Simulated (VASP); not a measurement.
# LuVO4 (I4_1/amd) in VASP: single point with PBEsol

Aim: the single point of LuVO4 with PBEsol.

Program: VASP 6.6.1. These are calculated values, not measurements. Logs are shortened: lines on timing, memory, paths and dates and some standing lists are left out, and cuts for length are marked.

## Step 1: The cell of the first run

The structure is tetragonal, space group I4_1/amd (No. 141). Conventional cell: a = 7.114 Å, b = 7.114 Å, c = 6.230 Å, α = 90.00°, β = 90.00°, γ = 90.00°. Lu (site symmetry -4m2) has 8 O at 2.28 to 2.41 Å and 2 V at 3.12 Å within 3.2 Å. V (site symmetry -4m2) has 4 O at 1.72 Å within 2.3 Å. Within 2.3 Å of O (site symmetry m) lie 1 V at 1.72 Å and 1 Lu at 2.28 Å.

## Step 2: Single point, PBEsol (13.14 Å³/atom)

INCAR

```
SYSTEM = LuVO4
PREC = Accurate ; ENCUT = 520
EDIFF = 1E-7 ; ISMEAR = 0
SIGMA = 0.05 ; LREAL = .False.
LASPH = .True. ; NELM = 100
ALGO = Normal ; ISIF = 2
LWAVE = .False. ; LCHARG = .False.
GGA = PS ; NBANDS = 74
```

KPOINTS

```
regular mesh
0
Gamma
  6 6 6
  0 0 0
```

POSCAR

```
LuVO4
1.0
   -3.5569896567      3.5569896567      3.1152134757
    3.5569896567     -3.5569896567      3.1152134757
    3.5569896567      3.5569896567     -3.1152134757
Lu V O
2 2 8
Direct
    0.7500000000      0.2500000000      0.5000000000
    0.0000000000      0.0000000000      0.0000000000
    0.5000000000      0.5000000000      0.0000000000
    0.2500000000      0.7500000000      0.5000000000
    0.5096499851      0.3241506035      0.1854993817
    0.0741506035      0.3886512218      0.3145006183
    0.1386512218      0.3241506035      0.8145006183
    0.0741506035      0.7596499851      0.6854993817
    0.2403500149      0.9258493965      0.3145006183
    0.6758493965      0.4903500149      0.8145006183
    0.6113487782      0.9258493965      0.6854993817
    0.6758493965      0.8613487782      0.1854993817
```

Potentials or basis: VASP PAW PBE potentials, release 64 (Lu, V_sv, O).

Run with:

```
$ cat potpaw_PBE.64/Lu/POTCAR potpaw_PBE.64/V_sv/POTCAR potpaw_PBE.64/O/POTCAR > POTCAR
$ mpirun -np 1 vasp_std > vasp.out
```

OUTCAR:

```text
SYSTEM = LuVO4
   PREC = Accurate
   ENCUT = 520
   EDIFF = 1E-7
   ISMEAR = 0
   LREAL = .False.
   LASPH = .True.
   NELM = 100
   ISIF = 2
   GGA = PS

 ion  position               nearest neighbor table
   1  0.750  0.250  0.500-   7 2.28  12 2.28  10 2.28   5 2.28   8 2.41   9 2.41   6 2.41  11 2.41
                             4 3.12   4 3.12
   2  0.000  0.000  0.000-   6 2.28  11 2.28   9 2.28   8 2.28   5 2.41  10 2.41  12 2.41   7 2.41
                             3 3.12   3 3.12
   3  0.500  0.500  0.000-   5 1.72  10 1.72   7 1.72  12 1.72   2 3.12   2 3.12
   4  0.250  0.750  0.500-   8 1.72   9 1.72   6 1.72  11 1.72   1 3.12   1 3.12
   5  0.510  0.324  0.185-   3 1.72   1 2.28   2 2.41
   6  0.074  0.389  0.315-   4 1.72   2 2.28   1 2.41
   7  0.139  0.324  0.815-   3 1.72   1 2.28   2 2.41
   8  0.074  0.760  0.685-   4 1.72   2 2.28   1 2.41
   9  0.240  0.926  0.315-   4 1.72   2 2.28   1 2.41
  10  0.676  0.490  0.815-   3 1.72   1 2.28   2 2.41
  11  0.611  0.926  0.685-   4 1.72   2 2.28   1 2.41
  12  0.676  0.861  0.185-   3 1.72   1 2.28   2 2.41

  LATTYP: Found a body centered tetragonal cell.
 ALAT       =     7.1139793134
 C/A-ratio  =     0.8758005438

  Lattice vectors:

 A1 = (  -3.5569896567,   3.5569896567,   3.1152134757)
 A2 = (   3.5569896567,  -3.5569896567,   3.1152134757)
 A3 = (   3.5569896567,   3.5569896567,  -3.1152134757)

Analysis of symmetry for initial positions (statically):
=====================================================================
 Subroutine PRICEL returns:
 Original cell was already a primitive cell.

 Routine SETGRP: Setting up the symmetry group for a
 body centered tetragonal supercell.

 Subroutine GETGRP returns: Found 16 space group operations
 (whereof  8 operations were pure point group operations)
 out of a pool of 16 trial point group operations.

The static configuration has the point symmetry D_2d.
 The point group associated with its full space group is D_4h.

Analysis of symmetry for dynamics (positions and initial velocities):
=====================================================================
 Subroutine PRICEL returns:
 Original cell was already a primitive cell.

 Routine SETGRP: Setting up the symmetry group for a
 body centered tetragonal supercell.

 Subroutine GETGRP returns: Found 16 space group operations
 (whereof  8 operations were pure point group operations)
 out of a pool of 16 trial point group operations.

The dynamic configuration has the point symmetry D_2d.
 The point group associated with its full space group is D_4h.

 Subroutine INISYM returns: Found 16 space group operations
 (whereof  8 operations are pure point group operations),
 and found     1 'primitive' translations

----------------------------------------------------------------------------------------

                                     Primitive cell

  volume of cell :     157.6569

  direct lattice vectors                    reciprocal lattice vectors
    -3.556989657  3.556989657  3.115213476     0.000000000  0.140568303  0.160502644
     3.556989657 -3.556989657  3.115213476     0.140568303  0.000000000  0.160502644
     3.556989657  3.556989657 -3.115213476     0.140568303  0.140568303  0.000000000

  length of vectors
     5.916832416  5.916832416  5.916832416     0.213355447  0.213355447  0.198793601

  position of ions in fractional coordinates (direct lattice)
     0.750000000  0.250000000  0.500000000
     0.000000000  0.000000000  0.000000000
     0.500000000  0.500000000  0.000000000
     0.250000000  0.750000000  0.500000000
     0.509649985  0.324150604  0.185499382
     0.074150604  0.388651222  0.314500618
     0.138651222  0.324150604  0.814500618
     0.074150604  0.759649985  0.685499382
     0.240350015  0.925849396  0.314500618
     0.675849396  0.490350015  0.814500618
     0.611348778  0.925849396  0.685499382
     0.675849396  0.861348778  0.185499382

  ion indices of the primitive-cell ions
   primitive index   ion index
                 1           1
                 2           2
                 3           3
                 4           4
                 5           5
                 6           6
                 7           7
                 8           8
                 9           9
                10          10
                11          11
                12          12

----------------------------------------------------------------------------------------

 KPOINTS: regular mesh

Automatic generation of k-mesh.
 Grid dimensions read from file:
 generate k-points for:    6    6    6

 Generating k-lattice:

  Cartesian coordinates                     Fractional coordinates (reciprocal lattice)
     0.000000000  0.023428051  0.026750441     0.166666667  0.000000000  0.000000000
     0.023428051  0.000000000  0.026750441     0.000000000  0.166666667  0.000000000
     0.023428051  0.023428051  0.000000000     0.000000000  0.000000000  0.166666667

  Length of vectors
     0.035559241  0.035559241  0.033132267

  Shift w.r.t. Gamma in fractional coordinates (k-lattice)
     0.000000000  0.000000000  0.000000000

 Subroutine IBZKPT returns following result:
 ===========================================

 Found     30 irreducible k-points:

 Following reciprocal coordinates:
            Coordinates               Weight
  0.000000  0.000000  0.000000      1.000000
  0.166667  0.000000 -0.000000      8.000000
  0.333333  0.000000 -0.000000      8.000000
  0.500000  0.000000 -0.000000      4.000000
  0.166667  0.166667 -0.000000      8.000000
  0.333333  0.166667  0.000000     16.000000
[... 16 lines left out ...]
 -0.333333 -0.333333  0.166667      8.000000
 -0.166667 -0.333333  0.166667      8.000000
 [... further k-points ...]
   k-points           NKPTS =     30   k-points in BZ     NKDIM =     30   number of bands    NBANDS=     74
   number of dos      NEDOS =    301   number of ions     NIONS =     12
   total plane-waves  NPLWV = 110592
   dimension x,y,z NGX =    48 NGY =   48 NGZ =   48
   dimension x,y,z NGXF=    96 NGYF=   96 NGZF=   96
   ions per type =               2   2   8
   NGX,Y,Z   is equivalent  to a cutoff of  13.49, 13.49, 13.49 a.u.
   NGXF,Y,Z  is equivalent  to a cutoff of  26.97, 26.97, 26.97 a.u.
 SYSTEM =  LuVO4
   PREC   = accura    normal or accurate (medium, high low for compatibility)
   ISTART =      0    job   : 0-new  1-cont  2-samecut
   ICHARG =      2    charge: 1-file 2-atom 10-const
   ISPIN  =      1    spin polarized calculation?
   LNONCOLLINEAR =      F non collinear calculations
   LSORBIT =      F    spin-orbit coupling
   LASPH  =      T    aspherical Exc in radial PAW
   ENCUT  =  520.0 eV  38.22 Ry    6.18 a.u.  11.00 11.00 11.00*2*pi/ulx,y,z
   NELM   =    100;   NELMIN=  2; NELMDL= -5     # of ELM steps
   EDIFF  = 0.1E-06   stopping-criterion for ELM
   LREAL  =      F    real-space projection
   EDIFFG = 0.1E-05   stopping-criterion for IOM
   NSW    =      0    number of steps for IOM
   IBRION =     -1    ionic relax: 0-MD 1-quasi-New 2-CG
   NFREE  =      0    steps in history (QN), initial steepest desc. (CG)
   ISIF   =      2    stress and relaxation
   ISYM   =      2    0-nonsym 1-usesym 2-fastsym
   POTIM  = 0.5000    time-step for ionic-motion
   TEBEG  =    0.0;   TEEND  =   0.0 temperature during run
   PSTRESS=    0.0 pullay stress
   NELECT =     124.0000    total number of electrons
   NUPDOWN=      -1.0000    fix difference up-down
   EMIN   =  10.00;   EMAX   =-10.00  energy-range for DOS
   EFERMI =   0.00;   METHOD = LEGACY
   ISMEAR =     0;   SIGMA  =   0.05  broadening in eV -4-tet -1-fermi 0-gaus
   EFERMI_NEDOS =   21; number of points for ismear=-14 and -15
   IALGO  =     38    algorithm
   IMIX   =      4    mixing-type and parameters
     AMIX     =   0.40;   BMIX     =  1.00
     AMIX_MAG =   1.60;   BMIX_MAG =  1.00
  volume/ion in A,a.u.               =      13.14        88.66
  Fermi-wavevector in a.u.,A,eV,Ry     =   1.511162  2.855682 31.070413  2.283611
  Thomas-Fermi vector in A             =   2.621256
   LORBIT       =      0    0 simple, 1 ext, 2 COOP (PROOUT), +10 PAW based schemes
   GGA     = PS    functional components
   LHFCALC =     F    Hartree Fock is set to
   AEXX    =    0.0000 exact exchange contribution
   IVDW    =     0    specifies the selected vdW correction
   LEPSILON=     F    determine dielectric tensor
   LRPA    =     F    only Hartree local field effects (RPA)
 non-spin polarized calculation
 Gauss-broadening in eV      SIGMA  =   0.05
  energy-cutoff  :      520.00
  volume of cell :      157.66
 maximum number of plane-waves:      4280
 NGX is ok and might be reduce to    48
   NGX = 23   NGY = 23   NGZ = 23

 number of electron     123.9999989 magnetization

 Free energy of the ion-electron system (eV)
  ---------------------------------------------------
  ext. energy  EPLUGINS =         0.00000000
  ---------------------------------------------------
  free energy    TOTEN  =      -107.00146485 eV

  energy without entropy =     -107.00146485  energy(sigma->0) =     -107.00146485

 E-fermi :   1.2402     XC(G=0): -10.8074

 val. band max:        0.8390538053   @ k =   0.0000   0.0000   0.0000
 cond. band min:       3.7091833261   @ k =   0.0000   0.0000   0.0000
 fundamental gap:      2.8701295208
 Fermi energy:         1.2402313142

 k-point     1 :       0.0000    0.0000    0.0000
  band No.  band energies     occupation
      1     -62.5415      2.00000
      2     -62.5409      2.00000
      3     -52.4195      2.00000
      4     -52.4145      2.00000
      5     -36.7597      2.00000
      6     -36.7596      2.00000
[... 66 lines left out ...]
     73       6.8102      0.00000
     74       8.4369      0.00000
[... 1769 lines left out ...]
     73       8.3110      0.00000
     74       8.4907      0.00000

 [... further k-points ...]

------------------------ aborting loop because EDIFF is reached ----------------------------------------

  FORCE on cell =-STRESS in cart. coord.  units (eV):
  Direction    XX          YY          ZZ          XY          YZ          ZX
  --------------------------------------------------------------------------------------
  -------------------------------------------------------------------------------------
  Total       -4.2086546     -4.2086546     -4.0509514      0.0000000      0.0000000      0.0000000
  in kB      -42.7701583    -42.7701583    -41.1675111      0.0000000      0.0000000      0.0000000
  external PRESSURE =     -42.2359426 kB  Pullay stress =       0.0000000 kB

 VOLUME and BASIS-vectors are now :
 -----------------------------------------------------------------------------
  energy-cutoff  :      520.00
  volume of cell :      157.66
      direct lattice vectors                 reciprocal lattice vectors
    -3.556989657  3.556989657  3.115213476     0.000000000  0.140568303  0.160502644
     3.556989657 -3.556989657  3.115213476     0.140568303  0.000000000  0.160502644
     3.556989657  3.556989657 -3.115213476     0.140568303  0.140568303  0.000000000

 POSITION                                       TOTAL-FORCE (eV/Angst)
 -----------------------------------------------------------------------------------
      0.00000      3.55699      1.55761         0.000000     -0.000000     -0.000000
      0.00000      0.00000      0.00000         0.000000     -0.000000     -0.000000
      0.00000      0.00000      3.11521         0.000000     -0.000000     -0.000000
      3.55699      0.00000      1.55761         0.000000     -0.000000     -0.000000
      0.00000      1.31964      2.01960         0.000000      0.088241     -0.062972
      2.23735      0.00000      0.46199        -0.088241     -0.000000     -0.062972
      3.55699      2.23735     -1.09562         0.000000     -0.088241     -0.062972
      4.87663      0.00000      0.46199         0.088241     -0.000000     -0.062972
      3.55699     -1.31964      2.65322         0.000000     -0.088241      0.062972
      2.23735      3.55699      1.09562        -0.088241     -0.000000      0.062972
      3.55699      1.31964      2.65322         0.000000      0.088241      0.062972
      1.31964      0.00000      4.21083         0.088241     -0.000000      0.062972
 -----------------------------------------------------------------------------------
    total drift:                                0.000000      0.000000     -0.000000

  FREE ENERGIE OF THE ION-ELECTRON SYSTEM (eV)
  ---------------------------------------------------
  free  energy   TOTEN  =      -107.0014648483 eV

  energy  without entropy=     -107.0014648483  energy(sigma->0) =     -107.00146485
```

It took 20 min on 1 thread of AMD EPYC, shared host; peak memory 0.48 GiB.

What came out:

```yaml
Free_energy: -107.0015 eV
Pressure: -4.2 GPa
Largest_force: 0.108 eV/Å
Band_gap_on_the_k_mesh: 2.87 eV
```

Forces on the atoms (eV/Å):
```
Lu   0.000  0.000  0.000
Lu   0.000  0.000  0.000
V    0.000  0.000  0.000
V    0.000  0.000  0.000
O    0.000  0.088 -0.063
O   -0.088  0.000 -0.063
O    0.000 -0.088 -0.063
O    0.088  0.000 -0.063
O    0.000 -0.088  0.063
O   -0.088  0.000  0.063
O    0.000  0.088  0.063
O    0.088  0.000  0.063
```

Stress tensor (GPa, compression positive):
```
-4.28  0.00  0.00
 0.00 -4.28  0.00
 0.00  0.00 -4.12
```

Levels at points of the mesh, in eV from the valence-band top:
```csv
k point,band 60,band 61,band 62,band 63,band 64,band 65
"(0.00, 0.00, 0.00)",-0.29,-0.29,0.00,2.87,3.40,3.81
"(0.50, 0.00, 0.00)",-0.66,-0.19,-0.12,3.62,3.64,3.68
"(0.50, 0.50, 0.00)",-0.67,-0.26,-0.26,3.50,3.50,3.71
"(0.50, 0.50, 0.50)",-0.57,-0.49,-0.49,3.54,3.54,3.88
```

Caveat: the cell stands under tension; the PAW data sets were made with another functional, which shifts forces and pressure a little; spin-orbit coupling is left out, which moves the levels of the heavy elements.
